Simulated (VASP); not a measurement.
# SrPd5 in VASP: single point with r2SCAN

Aim: the single point of SrPd5 with r2SCAN.

All numbers are computed with VASP 6.6.1; they aren't measurements. Logs are shortened: lines on timing, memory, paths and dates and some standing lists are left out, and cuts for length are marked.

### Step 1. The cell of the first run

The typed cell holds 6 atoms: a = 5.381 Å, b = 5.381 Å, c = 4.392 Å, α = 90.00°, β = 90.00°, γ = 60.00°.

### Step 2. Single point, r2SCAN

The input, POSCAR:

```
SrPd5
1.0
    2.6905630000      4.6601880000      0.0000000000
   -2.6905630000      4.6601880000      0.0000000000
    0.0000000000      0.0000000000      4.3916190000
Pd Sr
5 1
Direct
    0.3333000000      0.3334000000      0.0000000000
    0.6666000000      0.6667000000      0.0000000000
    0.5000000000      0.5000000000      0.5000000000
    0.5000000000      0.0000000000      0.5000000000
    0.0000000000      0.5000000000      0.5000000000
    0.0000000000      0.0000000000      0.0000000000
```

The input, INCAR.step1:

```
ALGO = Normal
EDIFF = 1E-5
ENCUT = 550
GGA = PE
GGA_COMPAT = F
ISMEAR = -1
LASPH = T
LCHARG = F
LREAL = F
LWAVE = T
NBANDS = 39
NELM = 120
PREC = Accurate
SIGMA = 0.0144
```

The input, INCAR.step2:

```
ALGO = Normal
EDIFF = 1E-6
ENCUT = 550
GGA_COMPAT = F
ISIF = 2
ISMEAR = -1
ISTART = 1
LASPH = T
LCHARG = F
LMIXTAU = T
LREAL = F
LWAVE = F
METAGGA = R2SCAN
NBANDS = 39
NELM = 120
PREC = Accurate
SIGMA = 0.0144
```

The input, KPOINTS:

```
k-points
0
Gamma
  7 7 8
```

Potentials or basis: VASP PAW PBE potentials, release 64 (Pd, Sr_sv).

The run is started by

```
$ cat potpaw_PBE.64/Pd/POTCAR potpaw_PBE.64/Sr_sv/POTCAR > POTCAR
$ cp INCAR.step1 INCAR
$ mpirun -np 1 vasp_std > vasp.out
$ cp INCAR.step2 INCAR
$ mpirun -np 1 vasp_std > vasp.out
```

OUTCAR:

```text
EDIFF = 1E-6
   ENCUT = 550
   ISIF = 2
   ISMEAR = -1
   ISTART = 1
   LASPH = T
   LREAL = F
   METAGGA = R2SCAN
   NELM = 120
   PREC = Accurate

 ion  position               nearest neighbor table
   1  0.333  0.333  0.000-   3 2.69   3 2.69   5 2.69   5 2.69   4 2.69   4 2.69   2 3.11   6 3.11
                             6 3.11   2 3.11   2 3.11   6 3.11
   2  0.667  0.667  0.000-   3 2.69   3 2.69   4 2.69   4 2.69   5 2.69   5 2.69   1 3.11   6 3.11
                             6 3.11   1 3.11   1 3.11   6 3.11
   3  0.500  0.500  0.500-   1 2.69   2 2.69   1 2.69   2 2.69   4 2.69   5 2.69   4 2.69   5 2.69
                             6 3.47   6 3.47   6 3.47   6 3.47
   4  0.500  0.000  0.500-   2 2.69   2 2.69   1 2.69   1 2.69   3 2.69   3 2.69   5 2.69   5 2.69
                             6 3.47   6 3.47   6 3.47   6 3.47
   5  0.000  0.500  0.500-   1 2.69   1 2.69   2 2.69   2 2.69   3 2.69   3 2.69   4 2.69   4 2.69
                             6 3.47   6 3.47   6 3.47   6 3.47
   6  0.000  0.000  0.000-   2 3.11   1 3.11   2 3.11   1 3.11   2 3.11   1 3.11   4 3.47   5 3.47
                             4 3.47   5 3.47   5 3.47   5 3.47   4 3.47   4 3.47   3 3.47   3 3.47

  LATTYP: Found a hexagonal cell.
 ALAT       =     5.3811226944
 C/A-ratio  =     0.8161157530

  Lattice vectors:

 A1 = (   2.6905630000,  -4.6601880000,   0.0000000000)
 A2 = (   2.6905630000,   4.6601880000,   0.0000000000)
 A3 = (   0.0000000000,   0.0000000000,   4.3916190000)

Analysis of symmetry for initial positions (statically):
=====================================================================
 Subroutine PRICEL returns:
 Original cell was already a primitive cell.

 Routine SETGRP: Setting up the symmetry group for a
 hexagonal supercell.

 Subroutine GETGRP returns: Found  4 space group operations
 (whereof  4 operations were pure point group operations)
 out of a pool of 24 trial point group operations.

The static configuration has the point symmetry C_2v.

Analysis of symmetry for dynamics (positions and initial velocities):
=====================================================================
 Subroutine PRICEL returns:
 Original cell was already a primitive cell.

 Routine SETGRP: Setting up the symmetry group for a
 hexagonal supercell.

 Subroutine GETGRP returns: Found  4 space group operations
 (whereof  4 operations were pure point group operations)
 out of a pool of 24 trial point group operations.

The dynamic configuration has the point symmetry C_2v.

 Subroutine INISYM returns: Found  4 space group operations
 (whereof  4 operations are pure point group operations),
 and found     1 'primitive' translations

----------------------------------------------------------------------------------------

                                     Primitive cell

  volume of cell :     110.1289

  direct lattice vectors                    reciprocal lattice vectors
     2.690563000  4.660188000  0.000000000     0.185834712  0.107291809  0.000000000
    -2.690563000  4.660188000  0.000000000    -0.185834712  0.107291809  0.000000000
     0.000000000  0.000000000  4.391619000     0.000000000  0.000000000  0.227706456

  length of vectors
     5.381122694  5.381122694  4.391619000     0.214583486  0.214583486  0.227706456

  position of ions in fractional coordinates (direct lattice)
     0.333300000  0.333400000  0.000000000
     0.666600000  0.666700000  0.000000000
     0.500000000  0.500000000  0.500000000
     0.500000000  0.000000000  0.500000000
     0.000000000  0.500000000  0.500000000
     0.000000000  0.000000000  0.000000000

  ion indices of the primitive-cell ions
   primitive index   ion index
                 1           1
                 2           2
                 3           3
                 4           4
                 5           5
                 6           6

----------------------------------------------------------------------------------------

 KPOINTS: k-points

Automatic generation of k-mesh.
 Grid dimensions read from file:
 generate k-points for:    7    7    8

 Generating k-lattice:

  Cartesian coordinates                     Fractional coordinates (reciprocal lattice)
     0.026547816  0.015327401  0.000000000     0.142857143  0.000000000  0.000000000
    -0.026547816  0.015327401  0.000000000     0.000000000  0.142857143  0.000000000
     0.000000000  0.000000000  0.028463307     0.000000000  0.000000000  0.125000000

  Length of vectors
     0.030654784  0.030654784  0.028463307

  Shift w.r.t. Gamma in fractional coordinates (k-lattice)
     0.000000000  0.000000000  0.000000000

 Subroutine IBZKPT returns following result:
 ===========================================

 Found     80 irreducible k-points:

 Following reciprocal coordinates:
            Coordinates               Weight
  0.000000  0.000000  0.000000      1.000000
  0.142857 -0.000000  0.000000      4.000000
  0.142857  0.142857  0.000000      2.000000
  0.285714  0.000000  0.000000      4.000000
  0.285714  0.285714  0.000000      2.000000
  0.428571 -0.000000  0.000000      4.000000
[... 16 lines left out ...]
  0.428571  0.428571  0.125000      4.000000
  0.285714  0.142857  0.125000      8.000000
 [... further k-points ...]
   k-points           NKPTS =     80   k-points in BZ     NKDIM =     80   number of bands    NBANDS=     39
   number of dos      NEDOS =    301   number of ions     NIONS =      6
   total plane-waves  NPLWV =  63504
   dimension x,y,z NGX =    42 NGY =   42 NGZ =   36
   dimension x,y,z NGXF=    84 NGYF=   84 NGZF=   72
   ions per type =               5   1
   NGX,Y,Z   is equivalent  to a cutoff of  12.98, 12.98, 13.63 a.u.
   NGXF,Y,Z  is equivalent  to a cutoff of  25.95, 25.95, 27.26 a.u.
 SYSTEM =  unknown system
   PREC   = accura    normal or accurate (medium, high low for compatibility)
   ISTART =      1    job   : 0-new  1-cont  2-samecut
   ICHARG =      0    charge: 1-file 2-atom 10-const
   ISPIN  =      1    spin polarized calculation?
   LNONCOLLINEAR =      F non collinear calculations
   LSORBIT =      F    spin-orbit coupling
   LASPH  =      T    aspherical Exc in radial PAW
   ENCUT  =  550.0 eV  40.42 Ry    6.36 a.u.  10.29 10.29  8.40*2*pi/ulx,y,z
   NELM   =    120;   NELMIN=  2; NELMDL=  0     # of ELM steps
   EDIFF  = 0.1E-05   stopping-criterion for ELM
   LREAL  =      F    real-space projection
   EDIFFG = 0.1E-04   stopping-criterion for IOM
   NSW    =      0    number of steps for IOM
   IBRION =     -1    ionic relax: 0-MD 1-quasi-New 2-CG
   NFREE  =      0    steps in history (QN), initial steepest desc. (CG)
   ISIF   =      2    stress and relaxation
   ISYM   =      2    0-nonsym 1-usesym 2-fastsym
   POTIM  = 0.5000    time-step for ionic-motion
   TEBEG  =    0.0;   TEEND  =   0.0 temperature during run
   PSTRESS=    0.0 pullay stress
   NELECT =      60.0000    total number of electrons
   NUPDOWN=      -1.0000    fix difference up-down
   EMIN   =  10.00;   EMAX   =-10.00  energy-range for DOS
   EFERMI =   0.00;   METHOD = LEGACY
   ISMEAR =    -1;   SIGMA  =   0.01  broadening in eV -4-tet -1-fermi 0-gaus
   EFERMI_NEDOS =   21; number of points for ismear=-14 and -15
   IALGO  =     38    algorithm
   IMIX   =      4    mixing-type and parameters
     AMIX     =   0.40;   BMIX     =  1.00
     AMIX_MAG =   1.60;   BMIX_MAG =  1.00
  volume/ion in A,a.u.               =      18.35       123.86
  Fermi-wavevector in a.u.,A,eV,Ry     =   1.337082  2.526719 24.324350  1.787789
  Thomas-Fermi vector in A             =   2.465659
   LORBIT       =      0    0 simple, 1 ext, 2 COOP (PROOUT), +10 PAW based schemes
   METAGGA = R2SCAN    functional components
   LHFCALC =     F    Hartree Fock is set to
   AEXX    =    0.0000 exact exchange contribution
   IVDW    =     0    specifies the selected vdW correction
   LEPSILON=     F    determine dielectric tensor
   LRPA    =     F    only Hartree local field effects (RPA)
 non-spin polarized calculation
  energy-cutoff  :      550.00
  volume of cell :      110.13
 maximum number of plane-waves:      3245
 NGX is ok and might be reduce to    42
   NGX = 21   NGY = 21   NGZ = 17

 number of electron      60.0000028 magnetization

 Free energy of the ion-electron system (eV)
  ---------------------------------------------------
  ext. energy  EPLUGINS =         0.00000000
  ---------------------------------------------------
  free energy    TOTEN  =      -132.17678190 eV

  energy without entropy =     -132.17329650  energy(sigma->0) =     -132.17503920

 E-fermi :   7.0346     XC(G=0): -12.4622

 val. band max:        7.0271695856   @ k =   0.1429  -0.0000   0.5000
 cond. band min:       7.0469267296   @ k =   0.2857   0.1429   0.5000
 fundamental gap:      0.0197571440
 Fermi energy:         7.0345890073

 k-point     1 :       0.0000    0.0000    0.0000
  band No.  band energies     occupation
      1     -28.8043      2.00000
      2     -10.2761      2.00000
      3     -10.2761      2.00000
      4     -10.2475      2.00000
      5       0.3930      2.00000
      6       1.8033      2.00000
[... 31 lines left out ...]
     38      13.4470      0.00000
     39      13.4471      0.00000

 k-point     2 :       0.1429   -0.0000    0.0000
  band No.  band energies     occupation
      1     -28.8041      2.00000
      2     -10.2816      2.00000
      3     -10.2759      2.00000
      4     -10.2483      2.00000
      5       0.5489      2.00000
      6       1.9400      2.00000
[... 31 lines left out ...]
     38      13.3847      0.00000
     39      13.6350      0.00000

 k-point     3 :       0.1429    0.1429    0.0000
  band No.  band energies     occupation
      1     -28.8041      2.00000
      2     -10.2816      2.00000
      3     -10.2759      2.00000
      4     -10.2483      2.00000
      5       0.5489      2.00000
      6       1.9400      2.00000
[... 832 lines left out ...]
 k-point    23 :       0.4286    0.4286    0.1250
  band No.  band energies     occupation
      1     -28.8028      2.00000
      2     -10.3005      2.00000
      3     -10.2740      2.00000
      4     -10.2640      2.00000
      5       1.5263      2.00000
      6       2.3636      2.00000
[... 31 lines left out ...]
     38      13.3448      0.00000
     39      14.8781      0.00000

 k-point    24 :       0.2857    0.1429    0.1250
  band No.  band energies     occupation
      1     -28.8033      2.00000
      2     -10.2881      2.00000
      3     -10.2757      2.00000
      4     -10.2627      2.00000
      5       0.9631      2.00000
      6       2.2870      2.00000
[... 31 lines left out ...]
     38      13.6060      0.00000
     39      13.8439      0.00000

 [... further k-points ...]

------------------------ aborting loop because EDIFF is reached ----------------------------------------

  FORCE on cell =-STRESS in cart. coord.  units (eV):
  Direction    XX          YY          ZZ          XY          YZ          ZX
  --------------------------------------------------------------------------------------
  -------------------------------------------------------------------------------------
  Total        1.4272333      1.4266777      0.6044758      0.0000000      0.0000000      0.0000000
  in kB       20.7636787     20.7555962      8.7940368      0.0000000      0.0000000      0.0000000
  external PRESSURE =      16.7711039 kB  Pullay stress =       0.0000000 kB

 VOLUME and BASIS-vectors are now :
 -----------------------------------------------------------------------------
  energy-cutoff  :      550.00
  volume of cell :      110.13
      direct lattice vectors                 reciprocal lattice vectors
     2.690563000  4.660188000  0.000000000     0.185834712  0.107291809  0.000000000
    -2.690563000  4.660188000  0.000000000    -0.185834712  0.107291809  0.000000000
     0.000000000  0.000000000  4.391619000     0.000000000  0.000000000  0.227706456

 POSITION                                       TOTAL-FORCE (eV/Angst)
 -----------------------------------------------------------------------------------
     -0.00027      3.10695      0.00000         0.001246     -0.000751      0.000000
     -0.00027      6.21343      0.00000         0.001246      0.000751      0.000000
      0.00000      4.66019      2.19581         0.000143      0.000000      0.000000
      1.34528      2.33009      2.19581        -0.000793      0.000541      0.000000
     -1.34528      2.33009      2.19581        -0.000793     -0.000541      0.000000
      0.00000      0.00000      0.00000        -0.001047      0.000000      0.000000
 -----------------------------------------------------------------------------------
    total drift:                                0.000032      0.000000     -0.000000

  FREE ENERGIE OF THE ION-ELECTRON SYSTEM (eV)
  ---------------------------------------------------
  free  energy   TOTEN  =      -132.1767818993 eV

  energy  without entropy=     -132.1732964952  energy(sigma->0) =     -132.17503920
```

Wall time 14 min (1 thread of Oxide Virtual Turin-like, shared host); peak memory 0.43 GiB.

Results:

```yaml
Free_energy: -132.1768 eV
Pressure: 1.7 GPa
Band_gap_on_the_k_mesh: zero (bands 30 and 31 overlap by 0.67 eV)
```

Stress tensor (GPa, compression positive):
```
2.08 0.00 0.00
0.00 2.08 0.00
0.00 0.00 0.88
```

Levels at points of the mesh, in eV from the Fermi level:
```csv
k point,band 26,band 27,band 28,band 29,band 30,band 31,band 32,band 33,band 34,band 35
"(0.00, 0.00, 0.00)",-0.97,-0.97,0.24,0.24,0.34,2.30,2.59,3.10,3.10,3.73
"(0.00, 0.00, 0.50)",-0.69,-0.69,-0.49,0.25,0.25,0.34,1.95,1.95,2.31,2.70
```

Caveat: the PAW data sets were made with another functional, which shifts forces and pressure a little.
